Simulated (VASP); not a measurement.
# CaMg5 (R32) in VASP: single point with r2SCAN

Aim: the single point of CaMg5 with r2SCAN.

All numbers are computed with VASP 6.6.1; they aren't measurements. Logs are shortened: lines on timing, memory, paths and dates and some standing lists are left out, and cuts for length are marked.

### 1 The cell of the first run

Symmetry: R32, No. 155, trigonal system. Conventional cell: a = 5.659 Å, b = 5.659 Å, c = 16.856 Å, α = 90.00°, β = 90.00°, γ = 120.00°. Within 4.3 Å of Ca (site symmetry 32) lie 12 Mg at 3.27 to 3.39 Å. Mg (site symmetry 2) has 10 Mg at 3.22 to 3.40 Å and 2 Ca at 3.39 Å within 4.2 Å. Mg (site symmetry 3) has 3 Ca at 3.27 Å and 9 Mg at 3.27 to 3.40 Å within 4.3 Å.

### 2 Single point, r2SCAN

File POSCAR:

```
CaMg5
1.0
    6.4997550000      0.0000000000      0.0000000000
    4.0359355686      5.0949032519      0.0000000000
    4.0359355686      1.9517184108      4.7062548158
Ca Mg
1 5
Direct
    0.5000000000      0.5000000000      0.5000000000
    0.3288240000      0.0000000000      0.6711760000
    0.1658830000      0.1658830000      0.1658830000
    0.6711760000      0.3288240000      0.0000000000
    0.0000000000      0.6711760000      0.3288240000
    0.8341170000      0.8341170000      0.8341170000
```

File INCAR.step1:

```
SYSTEM = CaMg5
PREC     = Accurate       ! precision mode
ENCUT    = 660            ! plane-wave cutoff, eV
ISMEAR   = -1             ! smearing method
SIGMA    = 0.1            ! smearing width, eV
LREAL    = .FALSE.        ! projectors in reciprocal space
LASPH    = .TRUE.         ! aspherical terms in the spheres
NELM     = 120            ! most SCF steps
NBANDS   = 19             ! bands
GGA      = PE             ! functional
ALGO     = Normal         ! electronic algorithm
EDIFF    = 1E-5           ! SCF threshold, eV
LWAVE    = .TRUE.         ! write WAVECAR
LCHARG   = .FALSE.        ! write CHGCAR
GGA_COMPAT= .FALSE.
```

File INCAR.step2:

```
SYSTEM = CaMg5
PREC     = Accurate       ! precision mode
ENCUT    = 660            ! plane-wave cutoff, eV
EDIFF    = 1E-6           ! SCF threshold, eV
ISMEAR   = -1             ! smearing method
SIGMA    = 0.1            ! smearing width, eV
LREAL    = .FALSE.        ! projectors in reciprocal space
LASPH    = .TRUE.         ! aspherical terms in the spheres
NELM     = 120            ! most SCF steps
ALGO     = Normal         ! electronic algorithm
ISIF     = 2              ! what is computed and relaxed
LWAVE    = .FALSE.        ! write WAVECAR
LCHARG   = .FALSE.        ! write CHGCAR
METAGGA  = R2SCAN         ! meta-GGA
LMIXTAU  = .TRUE.       
NBANDS   = 19             ! bands
ISTART   = 1            
GGA_COMPAT= .FALSE.
```

File KPOINTS:

```
Automatic mesh
0
G
  5 5 5
  0 0 0
```

Potentials or basis: VASP PAW PBE potentials, release 64 (Ca_sv, Mg).

On the command line:

```sh
$ cat potpaw_PBE.64/Ca_sv/POTCAR potpaw_PBE.64/Mg/POTCAR > POTCAR
$ cp INCAR.step1 INCAR
$ mpirun -np 1 vasp_std > vasp.out
$ cp INCAR.step2 INCAR
$ mpirun -np 1 vasp_std > vasp.out
```

OUTCAR:

```text
SYSTEM = CaMg5
   PREC = Accurate
   ENCUT = 660
   EDIFF = 1E-6
   ISMEAR = -1
   LREAL = .FALSE.
   LASPH = .TRUE.
   NELM = 120
   ISIF = 2
   METAGGA = R2SCAN
   ISTART = 1

 ion  position               nearest neighbor table
   1  0.500  0.500  0.500-   3 3.27   6 3.27   6 3.27   3 3.27   3 3.27   6 3.27   2 3.39   5 3.39
                             5 3.39   4 3.39   2 3.39   4 3.39
   2  0.329  0.000  0.671-   5 3.22   4 3.22   5 3.29   4 3.29   4 3.29   5 3.29   6 3.36   3 3.36
                             1 3.39   1 3.39   6 3.40   3 3.40
   3  0.166  0.166  0.166-   1 3.27   1 3.27   1 3.27   6 3.27   6 3.27   6 3.27   5 3.36   4 3.36
                             2 3.36   4 3.40   2 3.40   5 3.40
   4  0.671  0.329  0.000-   5 3.22   2 3.22   2 3.29   5 3.29   2 3.29   5 3.29   3 3.36   6 3.36
                             1 3.39   1 3.39   6 3.40   3 3.40
   5  0.000  0.671  0.329-   4 3.22   2 3.22   2 3.29   4 3.29   4 3.29   2 3.29   3 3.36   6 3.36
                             1 3.39   1 3.39   3 3.40   6 3.40
   6  0.834  0.834  0.834-   1 3.27   1 3.27   1 3.27   3 3.27   3 3.27   3 3.27   2 3.36   5 3.36
                             4 3.36   4 3.40   2 3.40   5 3.40

  LATTYP: Found a trigonal (rhomboedric) cell.
 ALAT       =     6.4997550000
 COS(alpha) =     0.6209365689

  Lattice vectors:

 A1 = (   6.4997550000,   0.0000000000,   0.0000000000)
 A2 = (   4.0359355686,   5.0949032519,   0.0000000000)
 A3 = (   4.0359355686,   1.9517184108,   4.7062548158)

Analysis of symmetry for initial positions (statically):
=====================================================================
 Subroutine PRICEL returns:
 Original cell was already a primitive cell.

 Routine SETGRP: Setting up the symmetry group for a
 trigonal (rhombohedral) supercell.

 Subroutine GETGRP returns: Found  6 space group operations
 (whereof  6 operations were pure point group operations)
 out of a pool of 12 trial point group operations.

The static configuration has the point symmetry D_3 .

Analysis of symmetry for dynamics (positions and initial velocities):
=====================================================================
 Subroutine PRICEL returns:
 Original cell was already a primitive cell.

 Routine SETGRP: Setting up the symmetry group for a
 trigonal (rhombohedral) supercell.

 Subroutine GETGRP returns: Found  6 space group operations
 (whereof  6 operations were pure point group operations)
 out of a pool of 12 trial point group operations.

The dynamic configuration has the point symmetry D_3 .

 Subroutine INISYM returns: Found  6 space group operations
 (whereof  6 operations are pure point group operations),
[... 103 lines left out ...]
   NFREE  =      0    steps in history (QN), initial steepest desc. (CG)
   ISIF   =      2    stress and relaxation
   ISYM   =      2    0-nonsym 1-usesym 2-fastsym
   POTIM  = 0.5000    time-step for ionic-motion
   TEBEG  =    0.0;   TEEND  =   0.0 temperature during run
   PSTRESS=    0.0 pullay stress
   NELECT =      20.0000    total number of electrons
   NUPDOWN=      -1.0000    fix difference up-down
   EMIN   =  10.00;   EMAX   =-10.00  energy-range for DOS
   EFERMI =   0.00;   METHOD = LEGACY
   ISMEAR =    -1;   SIGMA  =   0.10  broadening in eV -4-tet -1-fermi 0-gaus
   EFERMI_NEDOS =   21; number of points for ismear=-14 and -15
   IALGO  =     38    algorithm
   IMIX   =      4    mixing-type and parameters
     AMIX     =   0.40;   BMIX     =  1.00
     AMIX_MAG =   1.60;   BMIX_MAG =  1.00
  volume/ion in A,a.u.               =      25.98       175.29
  Fermi-wavevector in a.u.,A,eV,Ry     =   0.825750  1.560442  9.277316  0.681863
  Thomas-Fermi vector in A             =   1.937663
   LORBIT       =      0    0 simple, 1 ext, 2 COOP (PROOUT), +10 PAW based schemes
   METAGGA = R2SCAN    functional components
   LHFCALC =     F    Hartree Fock is set to
   AEXX    =    0.0000 exact exchange contribution
   IVDW    =     0    specifies the selected vdW correction
   LEPSILON=     F    determine dielectric tensor
   LRPA    =     F    only Hartree local field effects (RPA)
 non-spin polarized calculation
  energy-cutoff  :      660.00
  volume of cell :      155.85
 maximum number of plane-waves:      6022
   NGX = 27   NGY = 27   NGZ = 27

 number of electron      20.0000000 magnetization

 Free energy of the ion-electron system (eV)
  ---------------------------------------------------
  ext. energy  EPLUGINS =         0.00000000
  ---------------------------------------------------
  free energy    TOTEN  =       -27.65062854 eV

  energy without entropy =      -27.54942875  energy(sigma->0) =      -27.60002864

 E-fermi :   2.4291     XC(G=0):  -8.8730

 val. band max:        2.3284558526   @ k =   0.4000   0.0000  -0.0000
 cond. band min:       2.4312965003   @ k =   0.4000   0.2000  -0.0000
 fundamental gap:      0.1028406477
 Fermi energy:         2.4290571944

 k-point     1 :       0.0000    0.0000    0.0000
  band No.  band energies     occupation
      1     -40.7092      2.00000
      2     -20.8826      2.00000
      3     -20.8826      2.00000
      4     -20.8518      2.00000
      5      -4.2230      2.00000
      6       0.5840      2.00000
[... 395 lines left out ...]
      6      -2.4170      2.00000
[... 11 lines left out ...]
     18       6.4471      0.00000
     19       6.6172      0.00000

------------------------ aborting loop because EDIFF is reached ----------------------------------------

  FORCE on cell =-STRESS in cart. coord.  units (eV):
  Direction    XX          YY          ZZ          XY          YZ          ZX
  --------------------------------------------------------------------------------------
  -------------------------------------------------------------------------------------
  Total       -1.0318740     -0.2408717     -0.1071264     -0.4992746     -0.1612527     -0.3334525
  in kB      -10.6078866     -2.4762130     -1.1012823     -5.1326501     -1.6577120     -3.4279631
  external PRESSURE =      -4.7284606 kB  Pullay stress =       0.0000000 kB

 VOLUME and BASIS-vectors are now :
 -----------------------------------------------------------------------------
  energy-cutoff  :      660.00
  volume of cell :      155.85
      direct lattice vectors                 reciprocal lattice vectors
     6.499755000  0.000000000  0.000000000     0.153851953 -0.121874065 -0.081396509
     4.035935569  5.094903252  0.000000000     0.000000000  0.196274581 -0.081396509
     4.035935569  1.951718411  4.706254816     0.000000000  0.000000000  0.212483182

 POSITION                                       TOTAL-FORCE (eV/Angst)
 -----------------------------------------------------------------------------------
      7.28581      3.52331      2.35313         0.000000      0.000000      0.000000
      4.84610      1.30995      3.15873        -0.022520      0.017839      0.043016
      2.41719      1.16891      0.78069        -0.006729     -0.003254     -0.002173
      5.68959      1.67533      0.00000         0.022520     -0.046568      0.000000
      4.03594      4.06135      1.54753         0.000000      0.028729     -0.043016
     12.15444      5.87771      3.92557         0.006729      0.003254      0.002173
 -----------------------------------------------------------------------------------
    total drift:                                0.000000     -0.000000     -0.000000

  FREE ENERGIE OF THE ION-ELECTRON SYSTEM (eV)
  ---------------------------------------------------
  free  energy   TOTEN  =       -27.6506285397 eV

  energy  without entropy=      -27.5494287487  energy(sigma->0) =      -27.60002864
```

OSZICAR.step1:

```text
N       E                     dE             d eps       ncg     rms          rms(c)
DAV:   1     0.101113776646E+03    0.10111E+03   -0.86309E+03   722   0.991E+02
DAV:   2    -0.371375670434E+01   -0.10483E+03   -0.10281E+03   805   0.208E+02
DAV:   3    -0.951519480181E+01   -0.58014E+01   -0.57010E+01  1281   0.369E+01
DAV:   4    -0.970165683663E+01   -0.18646E+00   -0.18563E+00  1009   0.614E+00
DAV:   5    -0.970947499037E+01   -0.78182E-02   -0.78140E-02  1094   0.985E-01    0.281E+00
DAV:   6    -0.947449903085E+01    0.23498E+00   -0.66021E-01  1002   0.370E+00    0.193E+00
DAV:   7    -0.946006519932E+01    0.14434E-01   -0.95521E-02  1044   0.146E+00    0.103E+00
DAV:   8    -0.945234789421E+01    0.77173E-02   -0.13798E-02   928   0.995E-01    0.712E-02
DAV:   9    -0.945226198491E+01    0.85909E-04   -0.87354E-04  1081   0.167E-01    0.443E-02
DAV:  10    -0.945226559348E+01   -0.36086E-05   -0.65662E-05   882   0.653E-02
   1 F= -.94522656E+01 E0= -.93981655E+01  d E =-.108200E+00
```

Wall time 16 min (1 thread of Intel Xeon 8259CL, shared host); peak memory 0.47 GiB.

What came out:

| Item | Value |
| --- | --- |
| Free energy | -27.6506 eV |
| Pressure | -0.5 GPa |
| Largest force | 0.052 eV/Å |
| Band gap on the k mesh | zero (bands 10 and 11 overlap by 1.28 eV) |

Forces on the atoms (eV/Å):
```
Ca   0.000  0.000  0.000
Mg  -0.023  0.018  0.043
Mg  -0.007 -0.003 -0.002
Mg   0.023 -0.047  0.000
Mg   0.000  0.029 -0.043
Mg   0.007  0.003  0.002
```

Stress tensor (GPa, compression positive):
```
-1.06 -0.51 -0.34
-0.51 -0.25 -0.17
-0.34 -0.17 -0.11
```

Levels at points of the mesh, in eV from the Fermi level:
| k point | band 7 | band 8 | band 9 | band 10 | band 11 | band 12 | band 13 | band 14 |
| --- | --- | --- | --- | --- | --- | --- | --- | --- |
| (0.00, 0.00, 0.00) | -1.73 | -0.56 | -0.56 | 0.24 | 0.29 | 0.46 | 0.46 | 1.08 |

Caveat: the PAW data sets were made with another functional, which shifts forces and pressure a little.

The gap in the log of VASP goes by the Fermi energy; the results here count the filled bands.